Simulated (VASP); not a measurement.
# HfW2 (Fd-3m) in VASP: a series of runs, part 2 of 3

VASP 6.6.1. Earlier steps stand in the parts before.

### Step 4. Single point, PBEsol

This run uses another cell than the first one, of 17.87 Å³/atom.

The input, INCAR:

```
ALGO     = Fast           # electronic algorithm
EDIFF    = 1E-6           # SCF threshold, eV
ENCUT    = 520            # plane-wave cutoff, eV
GGA      = PS             # functional
ISIF     = 2              # what is computed and relaxed
ISMEAR   = 0              # smearing method
LASPH    = T              # aspherical terms in the spheres
LCHARG   = F              # write CHGCAR
LREAL    = F              # projectors in reciprocal space
LWAVE    = F              # write WAVECAR
NBANDS   = 47             # bands
NELM     = 60             # most SCF steps
PREC     = Accurate       # precision mode
SIGMA    = 0.1            # smearing width, eV
```

The input, KPOINTS:

```
k-points
0
Gamma
  8 8 8
```

The input, POSCAR:

```
HfW2
1.0
    0.0000000000      3.7708479286      3.7708479286
    3.7708479286      0.0000000000      3.7708479286
    3.7708479286      3.7708479286      0.0000000000
Hf W
2 4
Direct
    0.5000000000      0.5000000000      0.5000000000
    0.7500000000      0.7500000000      0.7500000000
    0.1250000000      0.1250000000      0.1250000000
    0.6250000000      0.1250000000      0.1250000000
    0.1250000000      0.1250000000      0.6250000000
    0.1250000000      0.6250000000      0.1250000000
```

Potentials or basis: VASP PAW PBE potentials, release 64 (Hf_pv, W_sv).

Command:

```
$ cat potpaw_PBE.64/Hf_pv/POTCAR potpaw_PBE.64/W_sv/POTCAR > POTCAR
$ mpirun -np 1 vasp_std > vasp.out
```

OUTCAR:

```text
EDIFF = 1E-6
   ENCUT = 520
   GGA = PS
   ISIF = 2
   ISMEAR = 0
   LASPH = T
   LREAL = F
   NELM = 60
   PREC = Accurate

 ion  position               nearest neighbor table
   1  0.500  0.500  0.500-   3 3.13   5 3.13   6 3.13   3 3.13   4 3.13   5 3.13   3 3.13   4 3.13
                             6 3.13   4 3.13   5 3.13   6 3.13   2 3.27   2 3.27   2 3.27   2 3.27
   2  0.750  0.750  0.750-   4 3.13   5 3.13   6 3.13   3 3.13   4 3.13   6 3.13   3 3.13   4 3.13
                             5 3.13   3 3.13   5 3.13   6 3.13   1 3.27   1 3.27   1 3.27   1 3.27
   3  0.125  0.125  0.125-   4 2.67   5 2.67   6 2.67   5 2.67   6 2.67   4 2.67   1 3.13   2 3.13
                             1 3.13   2 3.13   1 3.13   2 3.13
   4  0.625  0.125  0.125-   3 2.67   5 2.67   6 2.67   3 2.67   5 2.67   6 2.67   2 3.13   1 3.13
                             1 3.13   2 3.13   2 3.13   1 3.13
   5  0.125  0.125  0.625-   3 2.67   3 2.67   4 2.67   6 2.67   6 2.67   4 2.67   1 3.13   2 3.13
                             1 3.13   2 3.13   1 3.13   2 3.13
   6  0.125  0.625  0.125-   3 2.67   5 2.67   3 2.67   4 2.67   5 2.67   4 2.67   2 3.13   1 3.13
                             2 3.13   2 3.13   1 3.13   1 3.13

  LATTYP: Found a face centered cubic cell.
 ALAT       =     7.5416958572

  Lattice vectors:

 A1 = (   0.0000000000,   3.7708479286,   3.7708479286)
 A2 = (   3.7708479286,   0.0000000000,   3.7708479286)
 A3 = (   3.7708479286,   3.7708479286,   0.0000000000)

Analysis of symmetry for initial positions (statically):
=====================================================================
 Subroutine PRICEL returns:
 Original cell was already a primitive cell.

 Routine SETGRP: Setting up the symmetry group for a
 face centered cubic supercell.

 Subroutine GETGRP returns: Found 48 space group operations
 (whereof 24 operations were pure point group operations)
 out of a pool of 48 trial point group operations.

The static configuration has the point symmetry T_d .
 The point group associated with its full space group is O_h .

Analysis of symmetry for dynamics (positions and initial velocities):
[... 143 lines left out ...]
  Thomas-Fermi vector in A             =   2.576138
   LORBIT       =      0    0 simple, 1 ext, 2 COOP (PROOUT), +10 PAW based schemes
   GGA     = PS    functional components
   LHFCALC =     F    Hartree Fock is set to
   AEXX    =    0.0000 exact exchange contribution
   IVDW    =     0    specifies the selected vdW correction
   LEPSILON=     F    determine dielectric tensor
   LRPA    =     F    only Hartree local field effects (RPA)
 non-spin polarized calculation
 RMM-DIIS sequential band-by-band and
 Gauss-broadening in eV      SIGMA  =   0.10
  energy-cutoff  :      520.00
  volume of cell :      107.24
 maximum number of plane-waves:      2909
   NGX = 19   NGY = 19   NGZ = 19

 number of electron      75.9999991 magnetization

 Free energy of the ion-electron system (eV)
  ---------------------------------------------------
  ext. energy  EPLUGINS =         0.00000000
  ---------------------------------------------------
  free energy    TOTEN  =       -77.19247942 eV

  energy without entropy =      -77.17757279  energy(sigma->0) =      -77.18502610

 E-fermi :   8.0756     XC(G=0): -12.8315

 val. band max:        8.0613984321   @ k =  -0.2500   0.3750   0.1250
 cond. band min:       8.0774529070   @ k =   0.1250   0.1250   0.0000
 fundamental gap:      0.0160544749
 Fermi energy:         8.0755786405

 k-point     1 :       0.0000    0.0000    0.0000
  band No.  band energies     occupation
      1     -65.3797      2.00000
      2     -65.2126      2.00000
      3     -65.2126      2.00000
      4     -65.2126      2.00000
      5     -30.7597      2.00000
      6     -29.9743      2.00000
[... 1189 lines left out ...]
     46      11.2590      0.00000
     47      11.4562      0.00000

 [... further k-points ...]

------------------------ aborting loop because EDIFF is reached ----------------------------------------

  FORCE on cell =-STRESS in cart. coord.  units (eV):
  Direction    XX          YY          ZZ          XY          YZ          ZX
  --------------------------------------------------------------------------------------
  -------------------------------------------------------------------------------------
  Total        0.0340057      0.0340057      0.0340057     -0.0000000      0.0000000      0.0000000
  in kB        0.5080604      0.5080604      0.5080604     -0.0000000      0.0000000      0.0000000
  external PRESSURE =       0.5080604 kB  Pullay stress =       0.0000000 kB

 VOLUME and BASIS-vectors are now :
 -----------------------------------------------------------------------------
  energy-cutoff  :      520.00
  volume of cell :      107.24
      direct lattice vectors                 reciprocal lattice vectors
     0.000000000  3.770847929  3.770847929    -0.132596172  0.132596172  0.132596172
     3.770847929  0.000000000  3.770847929     0.132596172 -0.132596172  0.132596172
     3.770847929  3.770847929  0.000000000     0.132596172  0.132596172 -0.132596172

 POSITION                                       TOTAL-FORCE (eV/Angst)
 -----------------------------------------------------------------------------------
      3.77085      3.77085      3.77085         0.000000      0.000000      0.000000
      5.65627      5.65627      5.65627        -0.000000     -0.000000     -0.000000
      0.94271      0.94271      0.94271        -0.000000      0.000000     -0.000000
      0.94271      2.82814      2.82814        -0.000000      0.000000     -0.000000
      2.82814      2.82814      0.94271        -0.000000      0.000000     -0.000000
      2.82814      0.94271      2.82814        -0.000000      0.000000     -0.000000
 -----------------------------------------------------------------------------------
    total drift:                                0.000000     -0.000000      0.000000

  FREE ENERGIE OF THE ION-ELECTRON SYSTEM (eV)
  ---------------------------------------------------
  free  energy   TOTEN  =       -77.1924794153 eV

  energy  without entropy=      -77.1775727923  energy(sigma->0) =      -77.18502610
```

OSZICAR:

```text
N       E                     dE             d eps       ncg     rms          rms(c)
DAV:   1     0.869413209213E+03    0.86941E+03   -0.44220E+04  2734   0.180E+03
DAV:   2    -0.223285997501E+02   -0.89174E+03   -0.86964E+03  2804   0.554E+02
DAV:   3    -0.788702454422E+02   -0.56542E+02   -0.53554E+02  3306   0.125E+02
DAV:   4    -0.806557116855E+02   -0.17855E+01   -0.17538E+01  3269   0.199E+01
DAV:   5    -0.806938224316E+02   -0.38111E-01   -0.38044E-01  3276   0.289E+00    0.884E+01
RMM:   6    -0.780182513330E+02    0.26756E+01   -0.28124E+00  2758   0.905E+00    0.508E+01
RMM:   7    -0.772021790633E+02    0.81607E+00   -0.43231E+00  3215   0.103E+01    0.996E+00
RMM:   8    -0.771909937350E+02    0.11185E-01   -0.36500E-01  3257   0.291E+00    0.244E+00
RMM:   9    -0.771930551228E+02   -0.20614E-02   -0.92043E-02  3773   0.120E+00    0.858E-01
RMM:  10    -0.771923776659E+02    0.67746E-03   -0.10713E-02  3795   0.487E-01    0.194E-01
RMM:  11    -0.771924554874E+02   -0.77821E-04   -0.28210E-03  3615   0.255E-01    0.168E-01
RMM:  12    -0.771924997064E+02   -0.44219E-04   -0.97709E-04  3470   0.145E-01    0.239E-01
RMM:  13    -0.771924721402E+02    0.27566E-04   -0.24132E-04  3498   0.806E-02    0.976E-03
RMM:  14    -0.771924791801E+02   -0.70399E-05   -0.84350E-05  3987   0.429E-02    0.218E-02
RMM:  15    -0.771924792415E+02   -0.61404E-07   -0.12103E-05  3436   0.159E-02    0.122E-02
RMM:  16    -0.771924794153E+02   -0.17374E-06   -0.22466E-06  2287   0.769E-03
   1 F= -.77192479E+02 E0= -.77185026E+02  d E =-.149066E-01
```

stdout:

```text
POSCAR found type information on POSCAR HfW
 POSCAR found :  2 types and       6 ions
 scaLAPACK will be used
 -----------------------------------------------------------------------------
|                                                                             |
|                                                                             |
|     You enforced a specific xc type in the INCAR file but a different       |
|     I HOPE YOU KNOW WHAT YOU ARE DOING!                                     |
|                                                                             |
 -----------------------------------------------------------------------------

 LDA part: xc-table for (Slater+PW92), standard interpolation
 POSCAR, INCAR and KPOINTS ok, starting setup
 FFT: planning ... GRIDC
 FFT: planning ... GRID_SOFT
 FFT: planning ... GRID
 WAVECAR not read
 entering main loop
WARNING in EDDRMM: call to ZHEGV failed, returncode =   8  4     47
```

Run time: 3.3 min. Hardware: 1 thread of Intel Xeon Platinum 8488C (Sapphire Rapids), shared host; peak memory 0.31 GiB.

What came out:

- Free energy: -77.1925 eV
- Pressure: 0.1 GPa
- Band gap on the k mesh: zero (bands 38 and 39 overlap by 1.63 eV)

Caveat: the PAW data sets were made with another functional, which shifts forces and pressure a little; spin-orbit coupling is left out, which moves the levels of the heavy elements.

(Part 2 of 3 ends here.)

The gap in the log of VASP goes by the Fermi energy; the results here count the filled bands.